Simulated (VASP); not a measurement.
## CaMg under changes of volume

One of the cells (33.399 Å³/atom); the others are scaled copies at fixed shape and fractional positions:

```
Ca Mg
1.0
     1.84086    1.06282    5.69033
    -1.84086    1.06282    5.69033
     0.00000   -2.12564    5.69033
Ca Mg
1 1
Direct
  0.00000 0.00000 0.00000
  0.50000 0.50000 0.50000
```

The cell comes from a database or a generator and needn't be the stable form of this composition.

```yaml
Program: VASP 6.6.1
Functional: PBE
Potentials_or_basis: VASP PAW PBE potentials, release 64 (Ca_sv, Mg)
Cutoff: 520 eV
k_mesh: 9 × 9 × 9
Occupations: fermi-dirac, width 0.05 eV
Spin: no spin polarisation
```

```csv
volume (Å³/atom),energy over the lowest point (meV/atom),pressure (GPa)
30.780,8.80,1.5
31.435,3.60,1.0
32.090,?,?
33.399,0.00,-0.4
34.054,2.25,-0.8
34.709,5.99,-1.1
```

Q: What does the run at 32.090 Å³/atom give?

A: Energy over the lowest point 0.52 meV/atom; pressure 0.5 GPa.

Worked out: A Birch-Murnaghan fit of order 3 (a polynomial in V^(-2/3)) to the other rows has its minimum at 32.83 Å³/atom with B0 = V·E''(V) = 21 GPa and B' = 3.4 at fixed shape and positions, which overstates the stiffness. It gives 0.52 meV/atom at 32.090 Å³/atom, against the run's 0.52, and -dE/dV = 0.5 GPa, against 0.5.

Energies are extrapolated to zero smearing.

Time and hardware: 6 timed runs behind this (PBE equation of state; inputs of 2 atoms) took 3.1 to 4.3 min of wall time each (median 3.9 min), on one MPI rank of Intel Xeon Platinum 8488C (Sapphire Rapids). Launch command: `mpirun -np 1 vasp_std > vasp.out`. The hosts were shared with other jobs, which can slow a run.
